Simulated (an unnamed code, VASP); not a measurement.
# CsCdN3O6 in two plane-wave programs, part 2 of 3

Aim: how closely do two programs agree when they are given the same cell, functional and k mesh?  The cell comes out of the VASP series on this material, whose earlier steps may have relaxed, scaled or displaced it; both programs get it as it stands.

VASP 6.6.1 and the unnamed code.

So far: The structure; VASP: electric field gradients, PBE.

## (3) the unnamed code: electric field gradients, PBE

Level of this step: the unnamed code beside VASP: Kohn-Sham DFT, plane waves, PBE (unnamed code).

The unnamed code runs on its default PAW (the set named soft_2) files.

The same cell, functional, mesh and smearing now go to the unnamed code, which takes its cutoff from its data sets.

Input file input.yaml:

```yaml
crystal:
  lattice:
    - [6.0980300532, 0.0, 0.0]
    - [0.0, 6.0980300532, 0.0]
    - [0.0, 0.0, 6.0980300532]
  atoms:
    - { symbol: Cs, position: [0.0, 0.0, 0.0] }
    - { symbol: Cd, position: [0.5, 0.5, 0.5] }
    - { symbol: O, position: [0.7039170153, 0.5, 0.0] }
    - { symbol: O, position: [0.2960829847, 0.5, 0.0] }
    - { symbol: O, position: [0.5, 0.0, 0.7039170153] }
    - { symbol: O, position: [0.5, 0.0, 0.2960829847] }
    - { symbol: O, position: [0.0, 0.7039170153, 0.5] }
    - { symbol: O, position: [0.0, 0.2960829847, 0.5] }
    - { symbol: "N", position: [0.5, 0.5, 0.0] }
    - { symbol: "N", position: [0.5, 0.0, 0.5] }
    - { symbol: "N", position: [0.0, 0.5, 0.5] }
hamiltonian:
  xc: pbe
  pseudopotentials: { kind: paw }
kpoints:
  mp_grid: { grid: [4, 4, 4] }
scf:
  occupations: { method: fermi_dirac, width: 0.05 }
  n_extra_bands: 6
output:
  forces: true
  stress: true
  eigenvalues: true
  efg: {}
```

On the command line:

```sh
$ dft run input.yaml --threads 4 --pin off --max-ram 9216MiB --backend cpu --events-out ev --progress --plain --runs-dir out
```

Numbers of over 12 decimals in the logs are rounded to 6 here.

Output:

```text
scf.n_extra_bands = 6 over 40 filled bands (N_el = 80.0): the run solves 46 bands
Cd, Cs: output.efg is read without spin–orbit coupling, which moves field gradients at and beside such atoms by some per cent and up to a factor of two; PAW files take it under magnetization.noncollinear and magnetization.spin_orbit
Engine: dft, aarch64-unknown-linux-gnu
Pseudopotentials: kind: paw
Pseudopotential: Cs, paw, valence charge 9, recommended cutoff 420 eV (normal), Cs.paw
Pseudopotential: Cd, paw, valence charge 20, recommended cutoff 420 eV (normal), Cd.paw
Pseudopotential: O, paw, valence charge 6, recommended cutoff 420 eV (normal), O.paw
Pseudopotential: N, paw, valence charge 5, recommended cutoff 420 eV (normal), N.paw
Functional definition: PBE
  parameter kappa = 0.804
  parameter beta = 0.066725
  exchange = pbe_x(kappa = kappa, mu = beta*pi^2/3)
  correlation = pbe_c(beta = beta)
Crystal: 11 atoms, lattice volume = 226.761 Å³
Basis set: ecut = 420 eV, 4385 PW (Γ), exchange–correlation on 90×90×90 points (8 copies of the dense FFT grid, shifted against one another)
Bands: 46, of which v1, the nominal top of the filled ones, is band 40 counted from 1 (39 counted from 0)
Symmetry: 24 space group operations
Space group: Pm-3 (ITA 200), of the structure as read, at distance tolerance 6.1e-5 Å
k-points: 11 of 64
Non-local potential: Cs, projectors of the file, l = 0: 3, l = 1: 2, l = 2: 2, l = 3: 2
Non-local potential: Cd, projectors of the file, l = 0: 3, l = 1: 2, l = 2: 2, l = 3: 1
Non-local potential: O, projectors of the file, l = 0: 2, l = 1: 2, l = 2: 1
Non-local potential: N, projectors of the file, l = 0: 2, l = 1: 2, l = 2: 1
PAW form: soft (Blöchl's): semilocal exchange-correlation on the pseudo side does not see the compensation charge
PAW one-centre angular grid: Cs, 194 points (default); XC on 64 Gauss nodes
PAW one-centre angular grid: Cd, 590 points (default); XC on 64 Gauss nodes
PAW one-centre angular grid: O, 110 points (default); XC on 64 Gauss nodes
PAW one-centre angular grid: N, 110 points (default); XC on 64 Gauss nodes
Initial density: superposition of atomic densities (neutral atoms: chi_scale 0, normalization atom), corrected by the library's trained network
Initial wavefunctions: pseudopotential atomic-orbital guess
Functional: x = pbe(κ = 0.804, μ = 0.219515), c = pbe(β = 0.066725)
SCF iter   1: F=—  HF=-18462.462661 eV  |F-HF|=—  |Δ(HF+E_count)|=         —  Δρ=1.61e-2  dr2=3.45e-1  ethr=1.77e-3  ⟨swp⟩=7.3  Hψ=2112  notcnv=0
preconditioner: auto → LDOS  [metal: Δε(μ)=0.003 eV  Ē_g=8.615 eV  σ=0.050 eV  W_gap=0.02  n_scr=32 (ndim 8)  ℏωp=18.8 eV  f_vac=0.180  D(μ)=42.00/eV (n_scr^D=738)  β→1.0]
SCF iter   2: F=—  HF=-18462.452466 eV  |F-HF|=—  |Δ(HF+E_count)|=   1.02e-2  Δρ=3.44e-2  dr2=7.29e-1  ethr=4.31e-4  ⟨swp⟩=3.8  Hψ=1070  notcnv=0
SCF iter   3: F=—  HF=-18462.393741 eV  |F-HF|=—  |Δ(HF+E_count)|=   5.87e-2  Δρ=1.52e-2  dr2=1.76e-1  ethr=4.31e-4  ⟨swp⟩=1.5  Hψ=514  notcnv=0
SCF iter   4: F=—  HF=-18462.378777 eV  |F-HF|=—  |Δ(HF+E_count)|=   1.50e-2  Δρ=4.20e-3  dr2=2.95e-2  ethr=2.20e-4  ⟨swp⟩=2.0  Hψ=598  notcnv=0
SCF iter   5: F=—  HF=-18462.378685 eV  |F-HF|=—  |Δ(HF+E_count)|=   9.14e-5  Δρ=2.87e-3  dr2=1.53e-2  ethr=3.69e-5  ⟨swp⟩=2.1  Hψ=713  notcnv=0
SCF iter   6: F=—  HF=-18462.378646 eV  |F-HF|=—  |Δ(HF+E_count)|=   3.89e-5  Δρ=2.38e-3  dr2=1.35e-2  ethr=1.91e-5  ⟨swp⟩=1.0  Hψ=506  notcnv=0
SCF iter   7: F=—  HF=-18462.377775 eV  |F-HF|=—  |Δ(HF+E_count)|=   8.71e-4  Δρ=2.30e-3  dr2=9.36e-3  ethr=1.69e-5  ⟨swp⟩=2.0  Hψ=561  notcnv=0
SCF iter   8: F=—  HF=-18462.376417 eV  |F-HF|=—  |Δ(HF+E_count)|=   1.36e-3  Δρ=1.13e-3  dr2=2.90e-3  ethr=1.17e-5  ⟨swp⟩=2.0  Hψ=694  notcnv=0
SCF iter   9: F=—  HF=-18462.375965 eV  |F-HF|=—  |Δ(HF+E_count)|=   4.52e-4  Δρ=4.62e-4  dr2=4.78e-4  ethr=3.63e-6  ⟨swp⟩=2.1  Hψ=817  notcnv=0
SCF iter  10: F=—  HF=-18462.375913 eV  |F-HF|=—  |Δ(HF+E_count)|=   5.18e-5  Δρ=2.39e-4  dr2=6.44e-5  ethr=5.98e-7  ⟨swp⟩=2.0  Hψ=839  notcnv=0
SCF iter  11: F=—  HF=-18462.375705 eV  |F-HF|=—  |Δ(HF+E_count)|=   2.08e-4  Δρ=2.98e-5  dr2=1.50e-6  ethr=8.05e-8  ⟨swp⟩=2.2  Hψ=809  notcnv=0
SCF iter  12: F=-18462.375706 eV  HF=-18462.375706 eV  |F-HF|=2.63e-8  |Δ(HF+E_count)|=   6.34e-7  Δρ=7.95e-6  dr2=6.41e-8  ethr=1.25e-10  ⟨swp⟩=4.6  Hψ=2649  notcnv=0
SCF 1 converged in 12 iterations: F = -18462.375706 eV  dr2 = 6.41e-8
  greatest PAW one-centre occupation: 1.000 electrons in one spin orbital (limit 2), on the Cd atom at site 1 (counted from 0), in its partial waves of l = 0
SCF converged after 12 iterations
Free energy (F): -18462.375706 eV
Harris-Foulkes:  -18462.375706 eV  (|F-HF|=2.63e-8)
Internal energy: -18462.059666 eV  (E = F + TS)
E sigma→0 (E₀):  -18462.217686 eV
Entropy (-TS):   -0.316040 eV (-28.731 meV/atom)
Fermi energy:    4.680073 eV
--- Per-component energies (eV) ---
  E_band       = -1040.470639
  E_kinetic    = 2072.431451
  E_local      = -9199.189803  (includes V_loc(G=0)·N_el)
  E_nonlocal   = 489.594739
  E_hartree    = 3771.623814
  E_xc         = -956.206097
  E_vxc        = -1117.615385  (∫ρ·V_xc dr)
  E_paw        = -10476.611243  (= ΣΔE_a)
  E_vpaw       = -828.965508  (= ΣTr[D̂ρ^β])
  E_aug_tail   = 0.014402  (compensation charges beyond the density's cutoff)
  E_ewald      = -4163.716929
  E_smearing   = -0.316040  (= −TS)
  E_closure    = -0.000000  (closes the sum)
  Σ components = -18462.375706   (vs F -18462.375706, Δ=0.00e0)
--- Forces (eV/Å), atoms counted from 1 ---
  atom   1  Cs    -0.00000000     0.00000000     0.00000000
  atom   2  Cd     0.00000000    -0.00000000    -0.00000000
  atom   3  O     -0.44237407     0.00000000     0.00000000
  atom   4  O      0.44237407     0.00000000     0.00000000
  atom   5  O      0.00000000     0.00000000    -0.44237407
  atom   6  O      0.00000000     0.00000000     0.44237407
  atom   7  O     -0.00000000    -0.44237407     0.00000000
  atom   8  O      0.00000000     0.44237407     0.00000000
  atom   9  N      0.00000000     0.00000000    -0.00000000
  atom  10  N     -0.00000000    -0.00000000     0.00000000
  atom  11  N     -0.00000000     0.00000000    -0.00000000
  max |Σ_I F_I| component: 2.22e-16 eV/Å
--- Stress (GPa, compression-positive) ---
       -0.299039       0.000000       0.000000
        0.000000      -0.299039       0.000000
        0.000000       0.000000      -0.299039
  P = ⅓ Tr σ = -0.2990 GPa (-2.990 kbar)
--- PAW observables at the nuclei: V_zz in 10²¹ V/m², potentials from the cell's mean, atoms counted from 1 ---
  atom   1  Cs V_zz =    +0.000000   η = 0.0000   by run symmetry: forbidden
            electrostatic potential = -9369.960246 V   contact ρ = none
  atom   2  Cd V_zz =    -0.000000   η = 0.0000   by run symmetry: forbidden
            electrostatic potential = -7700.402546 V   contact ρ = none
  atom   3  O  V_zz =   +22.649472   η = 0.0432   by run symmetry: allowed
            electrostatic potential = -615.191621 V   contact ρ = none
  atom   4  O  V_zz =   +22.649472   η = 0.0432   by run symmetry: allowed
            electrostatic potential = -615.191621 V   contact ρ = none
  atom   5  O  V_zz =   +22.649472   η = 0.0432   by run symmetry: allowed
            electrostatic potential = -615.191621 V   contact ρ = none
  atom   6  O  V_zz =   +22.649472   η = 0.0432   by run symmetry: allowed
            electrostatic potential = -615.191621 V   contact ρ = none
  atom   7  O  V_zz =   +22.649472   η = 0.0432   by run symmetry: allowed
            electrostatic potential = -615.191621 V   contact ρ = none
  atom   8  O  V_zz =   +22.649472   η = 0.0432   by run symmetry: allowed
            electrostatic potential = -615.191621 V   contact ρ = none
  atom   9  N  V_zz =    +8.779193   η = 0.0272   by run symmetry: allowed
            electrostatic potential = -504.697646 V   contact ρ = none
  atom  10  N  V_zz =    +8.779193   η = 0.0272   by run symmetry: allowed
            electrostatic potential = -504.697646 V   contact ρ = none
  atom  11  N  V_zz =    +8.779193   η = 0.0272   by run symmetry: allowed
            electrostatic potential = -504.697646 V   contact ρ = none
--- Band table (eV; the first three rows and the last of 11) ---
  k-point 0: bands = [... 36 lower, -0.9522, 1.8269, 4.6365, 4.6365, 4.6365, 4.8232, 4.8232, 4.8232, ... 2 higher]
  k-point 1: bands = [... 36 lower, -0.9575, 2.0730, 4.6044, 4.6452, 4.6809, 4.7496, 4.7893, 4.8103, ... 2 higher]
  k-point 2: bands = [... 36 lower, -0.9612, 2.3749, 4.6215, 4.6548, 4.6623, 4.7550, 4.7570, 4.7661, ... 2 higher]
  k-point 10: bands = [... 36 lower, -1.0034, 3.3043, 4.7738, 4.7738, 4.7911, 4.7911, 4.7911, 5.0010, ... 2 higher]
```

The job ended after 4.1 s (4 threads of Arm Neoverse V2, shared host; peak memory 0.68 GiB; 12 s of CPU time).

Reading the cycles: dr2 is the Hartree energy of the density residual (eV), the measure of convergence; HF is the Harris–Foulkes estimate of the energy, which meets the free energy F at convergence.

The run ends at a pressure of -0.30 GPa, with forces up to 0.44 eV/Å.

## (4) Comparison

Known differences besides the PAW data sets themselves: the unnamed code adds the response of the frozen cores to the gradients, VASP leaves it out; the data sets hold 80 valence electrons in the unnamed code (default PAW (the set named soft_2) files) and 72 in VASP; the cutoff is 420 eV in the unnamed code and 520 eV in VASP. Total energies have different zeros and are not compared.

Compared:

```
         quantity  unnamed  VASP  difference
   pressure (GPa)   -0.30   0.33       -0.63
 Vzz at O3 (V/Å²)   226.5  228.7        -2.2
 Vzz at O4 (V/Å²)   226.5  228.7        -2.2
 Vzz at O5 (V/Å²)   226.5  228.7        -2.2
 Vzz at O6 (V/Å²)   226.5  228.7        -2.2
 Vzz at O7 (V/Å²)   226.5  228.7        -2.2
 Vzz at O8 (V/Å²)   226.5  228.7        -2.2
 Vzz at N9 (V/Å²)    87.8   76.2       +11.6
Vzz at N10 (V/Å²)    87.8   76.2       +11.6
```

At this near-relaxed geometry the largest component of a force difference is 459 meV/Å. The unnamed code's pressure holds a Pulay correction of 0.49 GPa; VASP's holds none.

## (5) Looking for the cause

The difference is large enough to ask for its cause, so further runs change the set-up of one program at a time, as the table lists.

```
                                    run  r.m.s. force difference (meV/Å)
                               as above                              196
     cores kept as stored, as VASP does                              196
The unnamed code's larger PAW set (cutoff 900 eV)                              200
```

Wall times of the further runs, in the table's order: the unnamed code 3.1 s and the unnamed code 24 s, on 4 threads of Arm Neoverse V2, shared host.

## (6) VASP: single point, PBE

A single point gives forces, pressure and levels at one fixed geometry, so differences don't come from the geometry; what else differs is listed under the comparison. The cell compared in this pair holds 213.16 Å³, against 226.76 Å³ for the pair before.

Input file INCAR:

```
SYSTEM = CsCdN3O6
PREC = Accurate
ENCUT = 520
EDIFF = 1E-06
NELM = 100
ISMEAR = -1
SIGMA = 0.05
LREAL = .FALSE.
ALGO = Normal
GGA = PE
NBANDS = 47
LORBIT = 11
LWAVE = .FALSE.
LCHARG = .FALSE.
KPAR = 4
ISIF = 2
```

Input file POSCAR:

```
CsCdN3O6
1.0
    5.9735455306      0.0000000000      0.0000000000
    0.0000000000      5.9735455306      0.0000000000
    0.0000000000      0.0000000000      5.9735455306
Cs Cd O N
1 1 6 3
Direct
    0.0000000000      0.0000000000      0.0000000000
    0.5000000000      0.5000000000      0.5000000000
    0.7039170153      0.5000000000      0.0000000000
    0.2960829847      0.5000000000      0.0000000000
    0.5000000000      0.0000000000      0.7039170153
    0.5000000000      0.0000000000      0.2960829847
    0.0000000000      0.7039170153      0.5000000000
    0.0000000000      0.2960829847      0.5000000000
    0.5000000000      0.5000000000      0.0000000000
    0.5000000000      0.0000000000      0.5000000000
    0.0000000000      0.5000000000      0.5000000000
```

Input file KPOINTS:

```
Automatic mesh
0
Gamma
4 4 4
0 0 0
```

PAW data sets: Cs_sv, Cd, O and N (PBE family, release 64).

On the command line:

```sh
$ mpirun -np 4 vasp_std
```

Output:

```text
[... set-up lines as in an earlier step ...]
 entering main loop
       N       E                     dE             d eps       ncg     rms          rms(c)
DAV:   1     0.540332619895E+03    0.54033E+03   -0.36830E+04  1034   0.140E+03
DAV:   2    -0.764809087605E+01   -0.54798E+03   -0.53503E+03  1299   0.329E+02
DAV:   3    -0.536230313548E+02   -0.45975E+02   -0.45391E+02  1284   0.994E+01
DAV:   4    -0.544179085096E+02   -0.79488E+00   -0.77168E+00  1229   0.129E+01
[...]
DAV:  13    -0.514557042721E+02   -0.16627E-04   -0.19460E-05  1212   0.221E-02    0.716E-03
DAV:  14    -0.514557061681E+02   -0.18960E-05   -0.24872E-06   934   0.866E-03    0.147E-03
DAV:  15    -0.514557064204E+02   -0.25228E-06   -0.40063E-07   741   0.373E-03
   1 F= -.51455706E+02 E0= -.51304589E+02  d E =-.302235E+00
```

OUTCAR, selected parts (step 6):

```text
  Total        5.5991804      5.5991804      5.5991804     -0.0000000      0.0000000      0.0000000
  in kB       42.0860834     42.0860834     42.0860834     -0.0000000      0.0000000      0.0000000
  external PRESSURE =      42.0860834 kB  Pullay stress =       0.0000000 kB

 POSITION                                       TOTAL-FORCE (eV/Angst)
 -----------------------------------------------------------------------------------
      0.00000      0.00000      0.00000         0.000000     -0.000000     -0.000000
      2.98677      2.98677      2.98677         0.000000     -0.000000     -0.000000
      4.20488      2.98677      0.00000         1.825720     -0.000000     -0.000000
      1.76867      2.98677      0.00000        -1.825720     -0.000000     -0.000000
      2.98677      0.00000      4.20488         0.000000     -0.000000      1.825720
      2.98677      0.00000      1.76867         0.000000     -0.000000     -1.825720
      0.00000      4.20488      2.98677         0.000000      1.825720     -0.000000
      0.00000      1.76867      2.98677         0.000000     -1.825720     -0.000000
      2.98677      2.98677      0.00000         0.000000     -0.000000     -0.000000
      2.98677      0.00000      2.98677         0.000000     -0.000000     -0.000000
      0.00000      2.98677      2.98677         0.000000     -0.000000     -0.000000
 -----------------------------------------------------------------------------------
    total drift:                                0.000000     -0.000000      0.000000

  FREE ENERGIE OF THE ION-ELECTRON SYSTEM (eV)
  ---------------------------------------------------
  free  energy   TOTEN  =       -51.4557064204 eV

  energy  without entropy=      -51.1534716443  energy(sigma->0) =      -51.30458903

[... 1 part as in an earlier step ...]

[... 2 further parts left out ...]
[key lines of the parts left out:]
E-fermi :   2.2711
```

The scan keeps the cell's shape and the fractional positions fixed.

## (7) the unnamed code: single point, PBE

The same cell, functional, mesh and smearing now go to the unnamed code, which takes its cutoff from its data sets.

The cell is a member of a volume series, scaled by 0.94 from a relaxed one, so a pressure remains.

Changes to input.yaml since step 3:

```diff
@@ -2,5 +2,5 @@
   lattice:
-    - [6.0980300532, 0.0, 0.0]
-    - [0.0, 6.0980300532, 0.0]
-    - [0.0, 0.0, 6.0980300532]
+    - [5.9735455306, 0.0, 0.0]
+    - [0.0, 5.9735455306, 0.0]
+    - [0.0, 0.0, 5.9735455306]
   atoms:
@@ -29,2 +29,5 @@
   eigenvalues: true
-  efg: {}
+  write_density: true
+  write_potential: true
+  elf: true
+  volumetric_format: npy
```

On the command line:

```sh
$ dft run input.yaml --threads 4 --pin off --max-ram 9216MiB --backend cpu --events-out ev --progress --plain --runs-dir out
```

Output:

```text
[...]
Crystal: 11 atoms, lattice volume = 213.155 Å³
Basis set: ecut = 420 eV, 4139 PW (Γ), exchange–correlation on 80×80×80 points (8 copies of the dense FFT grid, shifted against one another)
Bands: 46, of which v1, the nominal top of the filled ones, is band 40 counted from 1 (39 counted from 0)
Symmetry: 24 space group operations
[...]
k-points: 11 of 64
[...]
k-point 0: bands = [... 36 lower, -0.5654, 2.2708, 5.3351, 5.3351, 5.3351, 5.5500, 5.5500, 5.5500, ... 2 higher]
  k-point 1: bands = [... 36 lower, -0.5713, 2.5389, 5.2963, 5.3459, 5.3865, 5.4606, 5.5025, 5.5355, ... 2 higher]
  k-point 2: bands = [... 36 lower, -0.5746, 2.8718, 5.3116, 5.3564, 5.3573, 5.4552, 5.4703, 5.4887, ... 2 higher]
  k-point 10: bands = [... 36 lower, -0.6253, 3.9092, 5.4938, 5.4938, 5.5115, 5.5115, 5.5115, 5.7206, ... 2 higher]
[key lines of the parts left out:]
SCF converged after 13 iterations
Free energy (F): -18462.253389 eV
Fermi energy:    5.384694 eV
P = ⅓ Tr σ = 3.3605 GPa (33.605 kbar)
```

Run time: 3.9 s. Hardware: 4 threads; peak memory 0.6 GiB; 13 s of CPU time.

The run ends at a pressure of 3.36 GPa, with forces up to 1.3 eV/Å.

## (8) Comparison

What differs besides the data sets and the points named for the pairs above, as far as they apply: VASP leaves aspherical gradient terms in its spheres out (LASPH is not set), the unnamed code keeps them. Total energies have different zeros and are not compared.

Compared:

```
      quantity  unnamed  VASP  difference
pressure (GPa)    3.36  4.21       -0.85
```

Forces on 10 of the 11 atoms, picked by the larger force of the two programs (eV/Å; atoms numbered as in POSCAR):

```
atom       unnamed x, y, z          VASP x, y, z
 Cs1   0.000, 0.000, 0.000   0.000, 0.000, 0.000
 Cd2   0.000, 0.000, 0.000   0.000, 0.000, 0.000
  O3   1.252, 0.000, 0.000   1.826, 0.000, 0.000
  O4  -1.252, 0.000, 0.000  -1.826, 0.000, 0.000
  O5   0.000, 0.000, 1.252   0.000, 0.000, 1.826
  O6  0.000, 0.000, -1.252  0.000, 0.000, -1.826
  O7   0.000, 1.252, 0.000   0.000, 1.826, 0.000
  O8  0.000, -1.252, 0.000  0.000, -1.826, 0.000
 N10   0.000, 0.000, 0.000   0.000, 0.000, 0.000
 N11   0.000, 0.000, 0.000   0.000, 0.000, 0.000
```

The forces differ by 245 meV/Å r.m.s., which is 31.4 % of the r.m.s. force of 0.78 eV/Å (both taken over all components). The unnamed code's pressure holds a Pulay correction of 0.53 GPa; VASP's holds none.

## (9) Further runs

The difference is large enough to ask for its cause, so further runs change the set-up of one program at a time, as the table lists.

```
                                        run  r.m.s. force difference (% of the r.m.s. force)
                                   as above                                               31
   unnamed's larger PAW set (cutoff 900 eV)                                               30
norm-conserving potentials (cutoff 1240 eV)                                               26
```

Wall times of the further runs, in the table's order: the unnamed code 16 s and the unnamed code 14 s, on 4 threads of Arm Neoverse V2, shared host.

## (10) the unnamed code: single point, PBE

With cell and atoms fixed, the geometry can't cause a difference; cores, projectors, grids and the points listed under the comparison can. The cell compared in this pair holds 235.83 Å³, against 213.16 Å³ for the pair before.

The cell is a member of a volume series, scaled by 1.04 from a relaxed one, so a pressure remains.

Changes to input.yaml since step 7:

```diff
@@ -2,5 +2,5 @@
   lattice:
-    - [5.9735455306, 0.0, 0.0]
-    - [0.0, 5.9735455306, 0.0]
-    - [0.0, 0.0, 5.9735455306]
+    - [6.1782764932, 0.0, 0.0]
+    - [0.0, 6.1782764932, 0.0]
+    - [0.0, 0.0, 6.1782764932]
   atoms:
```

Output:

```text
[...]
Crystal: 11 atoms, lattice volume = 235.832 Å³
Basis set: ecut = 420 eV, 4625 PW (Γ), exchange–correlation on 90×90×90 points (8 copies of the dense FFT grid, shifted against one another)
Bands: 46, of which v1, the nominal top of the filled ones, is band 40 counted from 1 (39 counted from 0)
Symmetry: 24 space group operations
[...]
k-points: 11 of 64
[...]
k-point 0: bands = [... 36 lower, -1.1851, 1.5591, 4.2108, 4.2108, 4.2108, 4.3827, 4.3827, 4.3827, ... 2 higher]
  k-point 1: bands = [... 36 lower, -1.1903, 1.7916, 4.1835, 4.2194, 4.2515, 4.3172, 4.3553, 4.3708, ... 2 higher]
  k-point 2: bands = [... 36 lower, -1.1938, 2.0747, 4.2015, 4.2273, 4.2393, 4.3231, 4.3278, 4.3281, ... 2 higher]
  k-point 10: bands = [... 36 lower, -1.2331, 2.9396, 4.3361, 4.3361, 4.3532, 4.3532, 4.3532, 4.5630, ... 2 higher]
[key lines of the parts left out:]
SCF converged after 14 iterations
Free energy (F): -18462.303331 eV
Fermi energy:    4.251416 eV
P = ⅓ Tr σ = -2.1800 GPa (-21.800 kbar)
```

Run time: 4.6 s. Hardware: 4 threads; peak memory 0.66 GiB.

The run ends at a pressure of -2.18 GPa, with forces up to 1.4 eV/Å.

[end of part 2 of 3]

[Lines on the potential files, build, host, timing and source positions are cut from VASP's logs without a mark.]

[Logs are printed without paths, hosts, clocks, repeated set-up lines and the standing remarks that a program may print on its own settings, such as how far it seeks lower states.]

[Hosts, paths, dates, database ids (printed as entryN), source tags and the programs' standing remarks are cut or masked in the printed files.]
